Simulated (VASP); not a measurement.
# Li3Mg in VASP: reference runs

Reference runs on Li3Mg: the cell as given.

Program: VASP 6.6.1. These are calculated values, not measurements. Logs are shortened: lines on timing, memory, paths and dates and some standing lists are left out, and cuts for length are marked.

### Step 1. The undisturbed slab

The cell holds a slab with vacuum, 12 atoms: a = 4.303 Å, b = 4.303 Å, c = 25.759 Å, α = 90.00°, β = 90.00°, γ = 90.00°.

### Step 2. Single point, PBE (the (1 0 0) slab of Li3Mg, cut from the database cell, not relaxed)

File INCAR:

```
SYSTEM = Li3Mg
PREC = Accurate ; ENCUT = 520
EDIFF = 1E-7 ; ISMEAR = -1
SIGMA = 0.05 ; LREAL = .False.
LASPH = .True. ; NELM = 60
ALGO = Normal ; ISIF = 2
LWAVE = .False. ; LCHARG = .False.
LDIPOL = .True. ; IDIPOL = 3
DIPOL = 0.5 0.5 0.500 ; GGA = PE
NBANDS = 28
```

File KPOINTS:

```
Automatic mesh
0
Gamma
  6 6 1
  0 0 0
```

File POSCAR:

```
Li3Mg
1.0
    4.3034419567      0.0000000000      0.0000000000
    0.0000000000      4.3034419567      0.0000000000
    0.0000000000      0.0000000000     25.7586048918
Li Mg
9 3
Direct
    0.5000000000      0.0000000000      0.2911648372
    0.0000000000      0.5000000000      0.2911648372
    0.5000000000      0.5000000000      0.3746989023
    0.5000000000      0.0000000000      0.4582329674
    0.0000000000      0.5000000000      0.4582329674
    0.5000000000      0.5000000000      0.5417670326
    0.5000000000      0.0000000000      0.6253010977
    0.0000000000      0.5000000000      0.6253010977
    0.5000000000      0.5000000000      0.7088351628
    0.0000000000      0.0000000000      0.3746989023
    0.0000000000      0.0000000000      0.5417670326
    0.0000000000      0.0000000000      0.7088351628
```

Potentials or basis: VASP PAW PBE potentials, release 64 (Li_sv, Mg).

On the command line:

```console
> cat potpaw_PBE.64/Li_sv/POTCAR potpaw_PBE.64/Mg/POTCAR > POTCAR
> mpirun -np 1 vasp_std > vasp.out
```

OUTCAR:

```text
SYSTEM = Li3Mg
   PREC = Accurate
   ENCUT = 520
   EDIFF = 1E-7
   ISMEAR = -1
   LREAL = .False.
   LASPH = .True.
   NELM = 60
   ISIF = 2
   GGA = PE

 ion  position               nearest neighbor table
   1  0.500  0.000  0.291-  10 3.04  10 3.04
   2  0.000  0.500  0.291-  10 3.04  10 3.04
   3  0.500  0.500  0.375-  10 3.04  10 3.04  10 3.04  10 3.04
   4  0.500  0.000  0.458-  10 3.04  10 3.04  11 3.04  11 3.04
   5  0.000  0.500  0.458-  10 3.04  10 3.04  11 3.04  11 3.04
   6  0.500  0.500  0.542-  11 3.04  11 3.04  11 3.04  11 3.04
   7  0.500  0.000  0.625-  12 3.04  12 3.04  11 3.04  11 3.04
   8  0.000  0.500  0.625-  12 3.04  12 3.04  11 3.04  11 3.04
   9  0.500  0.500  0.709-  12 3.04  12 3.04  12 3.04  12 3.04
  10  0.000  0.000  0.375-   1 3.04   2 3.04   2 3.04   1 3.04   4 3.04   5 3.04   5 3.04   4 3.04
                             3 3.04   3 3.04   3 3.04   3 3.04
  11  0.000  0.000  0.542-   7 3.04   8 3.04   8 3.04   7 3.04   6 3.04   6 3.04   6 3.04   6 3.04
                             4 3.04   5 3.04   5 3.04   4 3.04
  12  0.000  0.000  0.709-   7 3.04   8 3.04   8 3.04   7 3.04   9 3.04   9 3.04   9 3.04   9 3.04

  LATTYP: Found a simple tetragonal cell.
 ALAT       =     4.3034419567
 C/A-ratio  =     5.9855820413

  Lattice vectors:

 A1 = (   4.3034419567,   0.0000000000,   0.0000000000)
 A2 = (   0.0000000000,   4.3034419567,   0.0000000000)
 A3 = (   0.0000000000,   0.0000000000,  25.7586048918)

Analysis of symmetry for initial positions (statically):
=====================================================================
 Subroutine PRICEL returns:
 Original cell was already a primitive cell.

 Routine SETGRP: Setting up the symmetry group for a
 simple tetragonal supercell.

 Subroutine GETGRP returns: Found  8 space group operations
 (whereof  8 operations were pure point group operations)
 out of a pool of 16 trial point group operations.

The static configuration has the point symmetry C_4v.

Analysis of symmetry for dynamics (positions and initial velocities):
=====================================================================
 Subroutine PRICEL returns:
 Original cell was already a primitive cell.

 Routine SETGRP: Setting up the symmetry group for a
 simple tetragonal supercell.

 Subroutine GETGRP returns: Found  8 space group operations
 (whereof  8 operations were pure point group operations)
 out of a pool of 16 trial point group operations.

The dynamic configuration has the point symmetry C_4v.

 Subroutine INISYM returns: Found  8 space group operations
 (whereof  8 operations are pure point group operations),
 and found     1 'primitive' translations

----------------------------------------------------------------------------------------

                                     Primitive cell

  volume of cell :     477.0394

  direct lattice vectors                    reciprocal lattice vectors
     4.303441957  0.000000000  0.000000000     0.232372136  0.000000000  0.000000000
     0.000000000  4.303441957  0.000000000     0.000000000  0.232372136  0.000000000
     0.000000000  0.000000000 25.758604892     0.000000000  0.000000000  0.038821978

  length of vectors
     4.303441957  4.303441957 25.758604892     0.232372136  0.232372136  0.038821978

  position of ions in fractional coordinates (direct lattice)
     0.500000000  0.000000000  0.291164837
     0.000000000  0.500000000  0.291164837
     0.500000000  0.500000000  0.374698902
     0.500000000  0.000000000  0.458232967
     0.000000000  0.500000000  0.458232967
     0.500000000  0.500000000  0.541767033
     0.500000000  0.000000000  0.625301098
     0.000000000  0.500000000  0.625301098
     0.500000000  0.500000000  0.708835163
     0.000000000  0.000000000  0.374698902
     0.000000000  0.000000000  0.541767033
     0.000000000  0.000000000  0.708835163

  ion indices of the primitive-cell ions
   primitive index   ion index
                 1           1
                 2           2
                 3           3
                 4           4
                 5           5
                 6           6
                 7           7
                 8           8
                 9           9
                10          10
                11          11
                12          12

----------------------------------------------------------------------------------------

 KPOINTS: Automatic mesh

Automatic generation of k-mesh.
 Grid dimensions read from file:
 generate k-points for:    6    6    1

 Generating k-lattice:

  Cartesian coordinates                     Fractional coordinates (reciprocal lattice)
     0.038728689  0.000000000  0.000000000     0.166666667  0.000000000  0.000000000
     0.000000000  0.038728689  0.000000000     0.000000000  0.166666667  0.000000000
     0.000000000  0.000000000  0.038821978     0.000000000  0.000000000  1.000000000

  Length of vectors
     0.038728689  0.038728689  0.038821978

  Shift w.r.t. Gamma in fractional coordinates (k-lattice)
     0.000000000  0.000000000  0.000000000

 Subroutine IBZKPT returns following result:
 ===========================================

 Found     10 irreducible k-points:

 Following reciprocal coordinates:
            Coordinates               Weight
  0.000000  0.000000  0.000000      1.000000
  0.166667  0.000000  0.000000      4.000000
  0.333333  0.000000  0.000000      4.000000
  0.500000  0.000000  0.000000      2.000000
  0.166667  0.166667  0.000000      4.000000
  0.333333  0.166667  0.000000      8.000000
  0.500000  0.166667  0.000000      4.000000
  0.333333  0.333333  0.000000      4.000000
  0.500000  0.333333  0.000000      4.000000
  0.500000  0.500000  0.000000      1.000000
   k-points           NKPTS =     10   k-points in BZ     NKDIM =     10   number of bands    NBANDS=     28
   number of dos      NEDOS =    301   number of ions     NIONS =     12
   total plane-waves  NPLWV = 196608
   dimension x,y,z NGX =    32 NGY =   32 NGZ =  192
   dimension x,y,z NGXF=    64 NGYF=   64 NGZF=  384
   ions per type =               9   3
   NGX,Y,Z   is equivalent  to a cutoff of  12.36, 12.36, 12.39 a.u.
   NGXF,Y,Z  is equivalent  to a cutoff of  24.72, 24.72, 24.78 a.u.
 SYSTEM =  Li3Mg
   PREC   = accura    normal or accurate (medium, high low for compatibility)
   ISTART =      0    job   : 0-new  1-cont  2-samecut
   ICHARG =      2    charge: 1-file 2-atom 10-const
   ISPIN  =      1    spin polarized calculation?
   LNONCOLLINEAR =      F non collinear calculations
   LSORBIT =      F    spin-orbit coupling
   LASPH  =      T    aspherical Exc in radial PAW
   ENCUT  =  520.0 eV  38.22 Ry    6.18 a.u.   8.00  8.00 47.89*2*pi/ulx,y,z
   NELM   =     60;   NELMIN=  2; NELMDL= -5     # of ELM steps
   EDIFF  = 0.1E-06   stopping-criterion for ELM
   LREAL  =      F    real-space projection
   EDIFFG = 0.1E-05   stopping-criterion for IOM
   NSW    =      0    number of steps for IOM
   IBRION =     -1    ionic relax: 0-MD 1-quasi-New 2-CG
   NFREE  =      0    steps in history (QN), initial steepest desc. (CG)
   ISIF   =      2    stress and relaxation
   ISYM   =      2    0-nonsym 1-usesym 2-fastsym
   POTIM  = 0.5000    time-step for ionic-motion
   TEBEG  =    0.0;   TEEND  =   0.0 temperature during run
   PSTRESS=    0.0 pullay stress
   NELECT =      33.0000    total number of electrons
   NUPDOWN=      -1.0000    fix difference up-down
   EMIN   =  10.00;   EMAX   =-10.00  energy-range for DOS
   EFERMI =   0.00;   METHOD = LEGACY
   ISMEAR =    -1;   SIGMA  =   0.05  broadening in eV -4-tet -1-fermi 0-gaus
   EFERMI_NEDOS =   21; number of points for ismear=-14 and -15
   IALGO  =     38    algorithm
   IMIX   =      4    mixing-type and parameters
     AMIX     =   0.40;   BMIX     =  1.00
     AMIX_MAG =   1.60;   BMIX_MAG =  1.00
  volume/ion in A,a.u.               =      39.75       268.27
  Fermi-wavevector in a.u.,A,eV,Ry     =   0.672039  1.269970  6.144894  0.451637
  Thomas-Fermi vector in A             =   1.748040
   LORBIT       =      0    0 simple, 1 ext, 2 COOP (PROOUT), +10 PAW based schemes
   GGA     = PE    functional components
   LHFCALC =     F    Hartree Fock is set to
   AEXX    =    0.0000 exact exchange contribution
   IVDW    =     0    specifies the selected vdW correction
   LEPSILON=     F    determine dielectric tensor
   LRPA    =     F    only Hartree local field effects (RPA)
 non-spin polarized calculation
  energy-cutoff  :      520.00
  volume of cell :      477.04
 maximum number of plane-waves:     12944
   NGX = 17   NGY = 17   NGZ = 95

 dipolmoment           0.000000      0.000000     -0.001358 electrons x Angstroem

 number of electron      32.9999950 magnetization

 dipolmoment           0.000000      0.000000      0.027540 electrons x Angstroem

 Free energy of the ion-electron system (eV)
  ---------------------------------------------------
  ext. energy  EPLUGINS =         0.00000000
  ---------------------------------------------------
  free energy    TOTEN  =       -20.79714789 eV

  energy without entropy =      -20.75082060  energy(sigma->0) =      -20.77398424

 E-fermi :  -0.9047     XC(G=0):  -4.4905

 val. band max:       -0.9070864824   @ k =   0.5000   0.3333   0.0000
 cond. band min:      -0.8779650574   @ k =   0.5000   0.5000   0.0000
 fundamental gap:      0.0291214250
 Fermi energy:        -0.9047431251

 k-point     1 :       0.0000    0.0000    0.0000
  band No.  band energies     occupation
      1     -47.8413      2.00000
      2     -47.8288      2.00000
      3     -47.5932      2.00000
      4     -47.2452      2.00000
      5     -47.2411      2.00000
      6     -47.2272      2.00000
[... 20 lines left out ...]
     27       2.8468      0.00000
[... 257 lines left out ...]
      6     -47.2336      2.00000
[... 20 lines left out ...]
     27       2.3238      0.00000
     28       2.3249      0.00000

------------------------ aborting loop because EDIFF is reached ----------------------------------------

 vacuum level on the upper side and lower side of the slab       (xc-potential included)        -0.006        -0.277

  FORCE on cell =-STRESS in cart. coord.  units (eV):
  Direction    XX          YY          ZZ          XY          YZ          ZX
  --------------------------------------------------------------------------------------
  -------------------------------------------------------------------------------------
  Total       -0.7865127     -0.7865127      0.8218346      0.0000000      0.0000000      0.0000000
  in kB       -2.6415697     -2.6415697      2.7602013      0.0000000      0.0000000      0.0000000
  external PRESSURE =      -0.8409794 kB  Pullay stress =       0.0000000 kB

 VOLUME and BASIS-vectors are now :
 -----------------------------------------------------------------------------
  energy-cutoff  :      520.00
  volume of cell :      477.04
      direct lattice vectors                 reciprocal lattice vectors
     4.303441957  0.000000000  0.000000000     0.232372136  0.000000000  0.000000000
     0.000000000  4.303441957  0.000000000     0.000000000  0.232372136  0.000000000
     0.000000000  0.000000000 25.758604892     0.000000000  0.000000000  0.038821978

 POSITION                                       TOTAL-FORCE (eV/Angst)
 -----------------------------------------------------------------------------------
      2.15172      0.00000      7.50000        -0.000000      0.000000     -0.025443
      0.00000      2.15172      7.50000        -0.000000     -0.000000     -0.025443
      2.15172      2.15172      9.65172        -0.000000      0.000000     -0.080945
      2.15172      0.00000     11.80344        -0.000000      0.000000      0.013750
      0.00000      2.15172     11.80344        -0.000000      0.000000      0.013750
      2.15172      2.15172     13.95516        -0.000000      0.000000      0.026697
      2.15172      0.00000     16.10688        -0.000000      0.000000      0.084889
      0.00000      2.15172     16.10688        -0.000000      0.000000      0.084889
      2.15172      2.15172     18.25860        -0.000000     -0.000000      0.083590
      0.00000      0.00000      9.65172         0.000000      0.000000     -0.025066
      0.00000      0.00000     13.95516         0.000000      0.000000     -0.036983
      0.00000      0.00000     18.25860        -0.000000      0.000000     -0.113684
 -----------------------------------------------------------------------------------
    total drift:                                0.000000      0.000000      0.000052

  FREE ENERGIE OF THE ION-ELECTRON SYSTEM (eV)
  ---------------------------------------------------
  free  energy   TOTEN  =       -20.7971478893 eV

  energy  without entropy=      -20.7508206003  energy(sigma->0) =      -20.77398424

 vacuum level on the upper side and lower side of the slab         2.370         2.094
```

It took 2.4 min on 1 thread of Intel Xeon 6975P-C (Granite Rapids), shared host; peak memory 0.48 GiB.

What came out:

```yaml
Free_energy: -20.7971 eV
Largest_force: 0.114 eV/Å
Band_gap_on_the_k_mesh: none (metal or under the smearing width)
```

Forces on the atoms (eV/Å):
```
Li   0.000  0.000 -0.025
Li   0.000  0.000 -0.025
Li   0.000  0.000 -0.081
Li   0.000  0.000  0.014
Li   0.000  0.000  0.014
Li   0.000  0.000  0.027
Li   0.000  0.000  0.085
Li   0.000  0.000  0.085
Li   0.000  0.000  0.084
Mg   0.000  0.000 -0.025
Mg   0.000  0.000 -0.037
Mg   0.000  0.000 -0.114
```

Levels at points of the mesh, in eV from the Fermi level:
```tsv
k point	band 15	band 16	band 17	band 18	band 19	band 20
(0.00, 0.00, 0.00)	0.03	0.81	1.31	1.31	1.77	1.77
(0.50, 0.00, 0.00)	-1.26	-0.71	-0.29	0.39	0.80	1.63
(0.50, 0.50, 0.00)	-0.79	-0.74	-0.61	-0.43	-0.43	-0.34
```

Caveat: the cutoff is under 1.25 times the usual one of these potentials, so pressure, stress and relaxed cells hold a basis-set (Pulay) error.
